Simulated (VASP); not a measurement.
Input of a VASP 6.6.1 run:

Contents of run.py:

```python
from ase.calculators.vasp import Vasp
from ase.dft.bandgap import bandgap
from ase.io import read

atoms = read('BAsO4.cif', primitive_cell=True, subtrans_included=False)
calc = Vasp(
    directory='calc',
    xc='pbe',
    pp='PBE',
    setups='gw',
    prec='Accurate',
    encut=550,
    ediff=1e-06,
    ismear=0,
    sigma=0.1,
    lreal=False,
    lasph=True,
    nelm=80,
    algo='Fast',
    isif=2,
    lwave=False,
    lcharg=False,
    kpts=[8, 8, 8],
    gamma=True,
    nbands=25,
)
atoms.calc = calc

print('energy (eV):', atoms.get_potential_energy())
print('free energy (eV):', atoms.get_potential_energy(force_consistent=True))
print('forces (eV/A):')
print(atoms.get_forces())
print('stress (eV/A^3, Voigt):', atoms.get_stress())
print('Fermi level (eV):', calc.get_fermi_level())
gap, top, bottom = bandgap(calc)
print('band gap (eV):', gap, 'from (spin, k, band)', top, 'to', bottom)
```

BAsO4.cif

```cif
data_BAsO4
_cell_length_a 4.45800000
_cell_length_b 4.45800000
_cell_length_c 6.79600000
_cell_angle_alpha 90.00000000
_cell_angle_beta 90.00000000
_cell_angle_gamma 90.00000000
_space_group_name_H-M_alt 'I-4'
_space_group_name_Hall 'I -4'
_space_group_IT_number 82
loop_
_space_group_symop_operation_xyz
'x,y,z'
'y,-x,-z'
'-x,-y,z'
'-y,x,-z'
'x+1/2,y+1/2,z+1/2'
'y+1/2,-x+1/2,-z+1/2'
'-x+1/2,-y+1/2,z+1/2'
'-y+1/2,x+1/2,-z+1/2'
loop_
_atom_site_label
_atom_site_type_symbol
_atom_site_symmetry_multiplicity
_atom_site_Wyckoff_symbol
_atom_site_fract_x
_atom_site_fract_y
_atom_site_fract_z
_atom_site_occupancy
As1 As 2 a 0.0000000000 0.0000000000 0.0000000000 1
O1 O 8 g 0.2400000000 0.6600000000 0.3600000000 1
B1 B 2 c 0.0000000000 0.5000000000 0.2500000000 1
```

Potentials or basis: VASP PAW PBE potentials, release 64 (O_GW, As_GW, B_GW).

Run with:

```console
$ python run.py
```

Problem. Predict the band gap on the k mesh.

Solution. 5.17 eV, indirect (least direct gap 5.60 eV).

Problem. What does it give for the largest force?

Solution. 2.282 eV/Å.

Stress tensor (GPa, compression positive):
```
11.73  0.00  0.00
 0.00 11.73  0.00
 0.00  0.00 12.95
```

Caveat: forces of over 1 eV/Å show positions far from the minimum, so gaps and moduli don't describe the material at rest. A k mesh can miss the band edges.

The PBE single point behind this (6 atoms in its input) took 3.9 min on one MPI rank of AMD EPYC 7R43 (Zen 3). The host was shared, so the time is rough.
